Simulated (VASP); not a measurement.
# SrMg (Pm-3m) in VASP: notebook

Runs on SrMg. Level: r2SCAN. Tasks: single point.

Program: VASP 6.6.1. These are calculated values, not measurements. Logs are shortened: lines on timing, memory, paths and dates and some standing lists are left out, and cuts for length are marked.

## Step 1: The cell of the first run

It takes space group Pm-3m (No. 221, cubic). Conventional cell: a = 3.900 Å, b = 3.900 Å, c = 3.900 Å, α = 90.00°, β = 90.00°, γ = 90.00°. Within 4.4 Å of Sr (site symmetry m-3m) lie 8 Mg at 3.38 Å and 6 Sr at 3.90 Å. Mg (site symmetry m-3m) has 8 Sr at 3.38 Å and 6 Mg at 3.90 Å within 4.4 Å.

## Step 2: Single point, r2SCAN

The input, POSCAR:

```
SrMg
1.0
    3.9000000000      0.0000000000      0.0000000000
    0.0000000000      3.9000000000      0.0000000000
    0.0000000000      0.0000000000      3.9000000000
Sr Mg
1 1
Direct
    0.5000000000      0.5000000000      0.5000000000
    0.0000000000      0.0000000000      0.0000000000
```

The input, INCAR.step1:

```
SYSTEM = SrMg
  PREC = Accurate
  ENCUT = 520
  ISMEAR = 0
  SIGMA = 0.1
  LREAL = .FALSE.
  LASPH = .TRUE.
  NELM = 100
  NBANDS = 13
  GGA = PE
  ALGO = Normal
  EDIFF = 1E-4
  LWAVE = .TRUE.
  LCHARG = .FALSE.
```

The input, INCAR.step2:

```
SYSTEM = SrMg
  PREC = Accurate
  ENCUT = 520
  EDIFF = 1E-6
  ISMEAR = 0
  SIGMA = 0.1
  LREAL = .FALSE.
  LASPH = .TRUE.
  NELM = 100
  ALGO = Normal
  ISIF = 2
  LWAVE = .FALSE.
  LCHARG = .FALSE.
  METAGGA = R2SCAN
  LMIXTAU = .TRUE.
  NBANDS = 13
  ISTART = 1
```

The input, KPOINTS:

```
Automatic mesh
0
G
  8 8 8
  0 0 0
```

Potentials or basis: VASP PAW PBE potentials, release 64 (Sr_sv, Mg).

The run is started by

```
> cat potpaw_PBE.64/Sr_sv/POTCAR potpaw_PBE.64/Mg/POTCAR > POTCAR
> cp INCAR.step1 INCAR
> mpirun -np 1 vasp_std > vasp.out
> cp INCAR.step2 INCAR
> mpirun -np 1 vasp_std > vasp.out
```

OUTCAR:

```text
SYSTEM = SrMg
   PREC = Accurate
   ENCUT = 520
   EDIFF = 1E-6
   ISMEAR = 0
   LREAL = .FALSE.
   LASPH = .TRUE.
   NELM = 100
   ISIF = 2
   METAGGA = R2SCAN
   ISTART = 1

 ion  position               nearest neighbor table
   1  0.500  0.500  0.500-   2 3.38   2 3.38   2 3.38   2 3.38   2 3.38   2 3.38   2 3.38   2 3.38

   2  0.000  0.000  0.000-   1 3.38   1 3.38   1 3.38   1 3.38   1 3.38   1 3.38   1 3.38   1 3.38

  LATTYP: Found a simple cubic cell.
 ALAT       =     3.9000000000

  Lattice vectors:

 A1 = (   3.9000000000,   0.0000000000,   0.0000000000)
 A2 = (   0.0000000000,   3.9000000000,   0.0000000000)
 A3 = (   0.0000000000,   0.0000000000,   3.9000000000)

Analysis of symmetry for initial positions (statically):
=====================================================================
 Subroutine PRICEL returns:
 Original cell was already a primitive cell.

 Routine SETGRP: Setting up the symmetry group for a
 simple cubic supercell.

 Subroutine GETGRP returns: Found 48 space group operations
 (whereof 48 operations were pure point group operations)
 out of a pool of 48 trial point group operations.

The static configuration has the point symmetry O_h .

Analysis of symmetry for dynamics (positions and initial velocities):
=====================================================================
 Subroutine PRICEL returns:
 Original cell was already a primitive cell.

 Routine SETGRP: Setting up the symmetry group for a
 simple cubic supercell.

 Subroutine GETGRP returns: Found 48 space group operations
 (whereof 48 operations were pure point group operations)
 out of a pool of 48 trial point group operations.

The dynamic configuration has the point symmetry O_h .

 Subroutine INISYM returns: Found 48 space group operations
 (whereof 48 operations are pure point group operations),
 and found     1 'primitive' translations

----------------------------------------------------------------------------------------

                                     Primitive cell

  volume of cell :      59.3190

  direct lattice vectors                    reciprocal lattice vectors
     3.900000000  0.000000000  0.000000000     0.256410256  0.000000000  0.000000000
     0.000000000  3.900000000  0.000000000     0.000000000  0.256410256  0.000000000
     0.000000000  0.000000000  3.900000000     0.000000000  0.000000000  0.256410256

  length of vectors
     3.900000000  3.900000000  3.900000000     0.256410256  0.256410256  0.256410256

  position of ions in fractional coordinates (direct lattice)
     0.500000000  0.500000000  0.500000000
     0.000000000  0.000000000  0.000000000

  ion indices of the primitive-cell ions
   primitive index   ion index
                 1           1
                 2           2

----------------------------------------------------------------------------------------

 KPOINTS: Automatic mesh

Automatic generation of k-mesh.
 Grid dimensions read from file:
 generate k-points for:    8    8    8

 Generating k-lattice:

  Cartesian coordinates                     Fractional coordinates (reciprocal lattice)
     0.032051282  0.000000000  0.000000000     0.125000000  0.000000000  0.000000000
     0.000000000  0.032051282  0.000000000     0.000000000  0.125000000  0.000000000
     0.000000000  0.000000000  0.032051282     0.000000000  0.000000000  0.125000000

  Length of vectors
     0.032051282  0.032051282  0.032051282

  Shift w.r.t. Gamma in fractional coordinates (k-lattice)
     0.000000000  0.000000000  0.000000000

 Subroutine IBZKPT returns following result:
 ===========================================

 Found     35 irreducible k-points:

 Following reciprocal coordinates:
            Coordinates               Weight
  0.000000  0.000000  0.000000      1.000000
  0.125000  0.000000  0.000000      6.000000
  0.250000  0.000000  0.000000      6.000000
  0.375000  0.000000  0.000000      6.000000
  0.500000  0.000000  0.000000      3.000000
  0.125000  0.125000  0.000000     12.000000
[... 16 lines left out ...]
  0.375000  0.375000  0.125000     24.000000
  0.500000  0.375000  0.125000     24.000000
 [... further k-points ...]
   k-points           NKPTS =     35   k-points in BZ     NKDIM =     35   number of bands    NBANDS=     13
   number of dos      NEDOS =    301   number of ions     NIONS =      2
   total plane-waves  NPLWV =  27000
   dimension x,y,z NGX =    30 NGY =   30 NGZ =   30
   dimension x,y,z NGXF=    60 NGYF=   60 NGZF=   60
   ions per type =               1   1
   NGX,Y,Z   is equivalent  to a cutoff of  12.79, 12.79, 12.79 a.u.
   NGXF,Y,Z  is equivalent  to a cutoff of  25.58, 25.58, 25.58 a.u.
 SYSTEM =  SrMg
   PREC   = accura    normal or accurate (medium, high low for compatibility)
   ISTART =      1    job   : 0-new  1-cont  2-samecut
   ICHARG =      0    charge: 1-file 2-atom 10-const
   ISPIN  =      1    spin polarized calculation?
   LNONCOLLINEAR =      F non collinear calculations
   LSORBIT =      F    spin-orbit coupling
   LASPH  =      T    aspherical Exc in radial PAW
   ENCUT  =  520.0 eV  38.22 Ry    6.18 a.u.   7.25  7.25  7.25*2*pi/ulx,y,z
   NELM   =    100;   NELMIN=  2; NELMDL=  0     # of ELM steps
   EDIFF  = 0.1E-05   stopping-criterion for ELM
   LREAL  =      F    real-space projection
   EDIFFG = 0.1E-04   stopping-criterion for IOM
   NSW    =      0    number of steps for IOM
   IBRION =     -1    ionic relax: 0-MD 1-quasi-New 2-CG
   NFREE  =      0    steps in history (QN), initial steepest desc. (CG)
   ISIF   =      2    stress and relaxation
   ISYM   =      2    0-nonsym 1-usesym 2-fastsym
   POTIM  = 0.5000    time-step for ionic-motion
   TEBEG  =    0.0;   TEEND  =   0.0 temperature during run
   PSTRESS=    0.0 pullay stress
   NELECT =      12.0000    total number of electrons
   NUPDOWN=      -1.0000    fix difference up-down
   EMIN   =  10.00;   EMAX   =-10.00  energy-range for DOS
   EFERMI =   0.00;   METHOD = LEGACY
   ISMEAR =     0;   SIGMA  =   0.10  broadening in eV -4-tet -1-fermi 0-gaus
   EFERMI_NEDOS =   21; number of points for ismear=-14 and -15
   IALGO  =     38    algorithm
   IMIX   =      4    mixing-type and parameters
     AMIX     =   0.40;   BMIX     =  1.00
     AMIX_MAG =   1.60;   BMIX_MAG =  1.00
  volume/ion in A,a.u.               =      29.66       200.15
  Fermi-wavevector in a.u.,A,eV,Ry     =   0.961031  1.816085 12.566071  0.923580
  Thomas-Fermi vector in A             =   2.090367
   LORBIT       =      0    0 simple, 1 ext, 2 COOP (PROOUT), +10 PAW based schemes
   METAGGA = R2SCAN    functional components
   LHFCALC =     F    Hartree Fock is set to
   AEXX    =    0.0000 exact exchange contribution
   IVDW    =     0    specifies the selected vdW correction
   LEPSILON=     F    determine dielectric tensor
   LRPA    =     F    only Hartree local field effects (RPA)
 non-spin polarized calculation
 Gauss-broadening in eV      SIGMA  =   0.10
  energy-cutoff  :      520.00
  volume of cell :       59.32
 maximum number of plane-waves:      1628
 NGX is ok and might be reduce to    30
   NGX = 15   NGY = 15   NGZ = 15

 number of electron      12.0000000 magnetization

 Free energy of the ion-electron system (eV)
  ---------------------------------------------------
  ext. energy  EPLUGINS =         0.00000000
  ---------------------------------------------------
  free energy    TOTEN  =       -19.09129751 eV

  energy without entropy =      -19.08307478  energy(sigma->0) =      -19.08718614

 E-fermi :   2.8259     XC(G=0):  -9.1388

 val. band max:        2.7626756336   @ k =   0.2500   0.1250   0.0000
 cond. band min:       2.8577434550   @ k =   0.3750   0.3750   0.1250
 fundamental gap:      0.0950678214
 Fermi energy:         2.8258777138

 k-point     1 :       0.0000    0.0000    0.0000
  band No.  band energies     occupation
      1     -34.1346      2.00000
      2     -15.4712      2.00000
      3     -15.4712      2.00000
      4     -15.4712      2.00000
      5      -2.7265      2.00000
      6       3.6287      0.00000
      7       3.6287      0.00000
      8       7.5118      0.00000
      9       7.5118      0.00000
     10       7.5118      0.00000
     11       8.3862      0.00000
     12       8.3862      0.00000
     13       8.3862      0.00000

 k-point     2 :       0.1250    0.0000    0.0000
  band No.  band energies     occupation
      1     -34.1320      2.00000
      2     -15.5172      2.00000
      3     -15.4669      2.00000
      4     -15.4669      2.00000
      5      -2.5207      2.00000
      6       3.4330      0.00000
      7       3.7518      0.00000
      8       6.8908      0.00000
      9       6.8908      0.00000
     10       7.3286      0.00000
     11       8.4464      0.00000
     12       9.0361      0.00000
     13       9.0361      0.00000

 k-point     3 :       0.2500    0.0000    0.0000
  band No.  band energies     occupation
      1     -34.1256      2.00000
      2     -15.6261      2.00000
      3     -15.4567      2.00000
      4     -15.4567      2.00000
      5      -1.9325      2.00000
      6       2.6475      1.98837
      7       4.0972      0.00000
      8       6.1278      0.00000
      9       6.1278      0.00000
     10       7.6215      0.00000
     11       8.6006      0.00000
     12       9.9365      0.00000
     13       9.9365      0.00000

 k-point     4 :       0.3750    0.0000    0.0000
  band No.  band energies     occupation
      1     -34.1193      2.00000
      2     -15.7319      2.00000
      3     -15.4464      2.00000
      4     -15.4464      2.00000
      5      -1.0304      2.00000
      6       1.4203      2.00000
      7       4.5560      0.00000
      8       5.6112      0.00000
      9       5.6112      0.00000
     10       8.7698      0.00000
     11       8.7760      0.00000
     12       8.8440      0.00000
     13      10.7680      0.00000

 k-point     5 :       0.5000    0.0000    0.0000
  band No.  band energies     occupation
      1     -34.1166      2.00000
      2     -15.7748      2.00000
      3     -15.4422      2.00000
      4     -15.4422      2.00000
      5      -0.0236      2.00000
      6       0.2722      2.00000
      7       4.8103      0.00000
      8       5.4305      0.00000
      9       5.4305      0.00000
     10       8.3071      0.00000
     11       8.8451      0.00000
     12       9.8632      0.00000
     13      11.2065      0.00000
[... 257 lines left out ...]
 k-point    22 :       0.5000    0.2500    0.1250
  band No.  band energies     occupation
      1     -34.1055      2.00000
      2     -15.7417      2.00000
      3     -15.5796      2.00000
      4     -15.4692      2.00000
      5       0.2117      2.00000
      6       1.3033      2.00000
      7       3.5858      0.00000
      8       5.0443      0.00000
      9       5.8536      0.00000
     10       6.5794      0.00000
     11       9.8413      0.00000
     12       9.9056      0.00000
     13      10.4929      0.00000

 k-point    23 :       0.3750    0.3750    0.1250
  band No.  band energies     occupation
      1     -34.1019      2.00000
      2     -15.6869      2.00000
      3     -15.6802      2.00000
      4     -15.4630      2.00000
      5       0.1107      2.00000
      6       2.3058      2.00000
      7       2.8577      0.65224
      8       4.7511      0.00000
      9       5.9798      0.00000
     10       6.5367      0.00000
     11       9.2089      0.00000
     12       9.7144      0.00000
     13      10.0705      0.00000

 k-point    24 :       0.5000    0.3750    0.1250
  band No.  band energies     occupation
      1     -34.0994      2.00000
      2     -15.7235      2.00000
      3     -15.6765      2.00000
      4     -15.4585      2.00000
      5       0.3714      2.00000
      6       2.1192      2.00000
      7       2.9605      0.05686
      8       4.4116      0.00000
      9       6.2455      0.00000
     10       6.4741      0.00000
     11       8.8011      0.00000
     12       9.8799      0.00000
     13      10.3667      0.00000

 [... further k-points ...]

------------------------ aborting loop because EDIFF is reached ----------------------------------------

  FORCE on cell =-STRESS in cart. coord.  units (eV):
  Direction    XX          YY          ZZ          XY          YZ          ZX
  --------------------------------------------------------------------------------------
  -------------------------------------------------------------------------------------
  Total        2.4629465      2.4629465      2.4629465     -0.0000000      0.0000000     -0.0000000
  in kB       66.5229865     66.5229865     66.5229865     -0.0000000      0.0000000     -0.0000000
  external PRESSURE =      66.5229865 kB  Pullay stress =       0.0000000 kB

 VOLUME and BASIS-vectors are now :
 -----------------------------------------------------------------------------
  energy-cutoff  :      520.00
  volume of cell :       59.32
      direct lattice vectors                 reciprocal lattice vectors
     3.900000000  0.000000000  0.000000000     0.256410256  0.000000000  0.000000000
     0.000000000  3.900000000  0.000000000     0.000000000  0.256410256  0.000000000
     0.000000000  0.000000000  3.900000000     0.000000000  0.000000000  0.256410256

 POSITION                                       TOTAL-FORCE (eV/Angst)
 -----------------------------------------------------------------------------------
      1.95000      1.95000      1.95000         0.000000      0.000000      0.000000
      0.00000      0.00000      0.00000         0.000000      0.000000      0.000000
 -----------------------------------------------------------------------------------
    total drift:                                0.000000      0.000000      0.000000

  FREE ENERGIE OF THE ION-ELECTRON SYSTEM (eV)
  ---------------------------------------------------
  free  energy   TOTEN  =       -19.0912975061 eV

  energy  without entropy=      -19.0830747755  energy(sigma->0) =      -19.08718614
```

It took 38 s on 1 thread of Intel Xeon 6975P-C (Granite Rapids), shared host; peak memory 0.19 GiB.

What came out:

```yaml
Free_energy: -19.0913 eV
Pressure: 6.7 GPa
Band_gap_on_the_k_mesh: zero (bands 6 and 7 overlap by 1.73 eV)
```

Caveat: the cell stands under pressure; the PAW data sets were made with another functional, which shifts forces and pressure a little.

## Step 3: Single point, r2SCAN

POSCAR is that of step 2.

The input, INCAR.step1:

```
PREC     = Accurate       # precision mode
ENCUT    = 520            # plane-wave cutoff, eV
ISMEAR   = 0              # smearing method
SIGMA    = 0.1            # smearing width, eV
LREAL    = F              # projectors in reciprocal space
LASPH    = T              # aspherical terms in the spheres
NELM     = 80             # most SCF steps
NBANDS   = 13             # bands
GGA      = PE             # functional
ALGO     = Normal         # electronic algorithm
EDIFF    = 1E-4           # SCF threshold, eV
LWAVE    = T              # write WAVECAR
LCHARG   = F              # write CHGCAR
```

The input, INCAR.step2:

```
PREC     = Accurate       # precision mode
ENCUT    = 520            # plane-wave cutoff, eV
EDIFF    = 1E-6           # SCF threshold, eV
ISMEAR   = 0              # smearing method
SIGMA    = 0.1            # smearing width, eV
LREAL    = F              # projectors in reciprocal space
LASPH    = T              # aspherical terms in the spheres
NELM     = 80             # most SCF steps
ALGO     = Normal         # electronic algorithm
ISIF     = 2              # what is computed and relaxed
LWAVE    = F              # write WAVECAR
LCHARG   = F              # write CHGCAR
METAGGA  = R2SCAN         # meta-GGA
LMIXTAU  = T            
NBANDS   = 13             # bands
ISTART   = 1
```

The input, KPOINTS:

```
Automatic mesh
0
Gamma
  10 10 10
```

Potentials or basis: VASP PAW PBE potentials, release 64 (Sr_sv, Mg).

The run is started by

```
> cat potpaw_PBE.64/Sr_sv/POTCAR potpaw_PBE.64/Mg/POTCAR > POTCAR
> cp INCAR.step1 INCAR
> mpirun -np 1 vasp_std > vasp.out
> cp INCAR.step2 INCAR
> mpirun -np 1 vasp_std > vasp.out
```

Run time: 55 s. Hardware: 1 thread of Intel Xeon 6975P-C (Granite Rapids), shared host; peak memory 0.2 GiB.

Results (log left out):

| Item | Value |
| --- | --- |
| Free energy | -19.0949 eV |
| Pressure | 6.6 GPa |
| Band gap on the k mesh | zero (bands 6 and 7 overlap by 1.73 eV) |

Levels at points of the mesh, in eV from the Fermi level:
```csv
k point,band 2,band 3,band 4,band 5,band 6,band 7,band 8,band 9,band 10,band 11
"(0.00, 0.00, 0.00)",-18.22,-18.22,-18.22,-5.48,0.87,0.87,4.76,4.76,4.76,5.63
"(0.50, 0.00, 0.00)",-18.53,-18.19,-18.19,-2.78,-2.48,2.06,2.68,2.68,5.55,6.09
"(0.50, 0.50, 0.00)",-18.47,-18.47,-18.17,-2.46,0.14,0.14,0.70,3.65,3.65,7.28
"(0.50, 0.50, 0.50)",-18.43,-18.43,-18.43,-0.86,-0.86,-0.86,1.52,4.19,4.19,4.19
```

Caveat: the cell stands under pressure; the PAW data sets were made with another functional, which shifts forces and pressure a little.

[end of part 1 of 2]
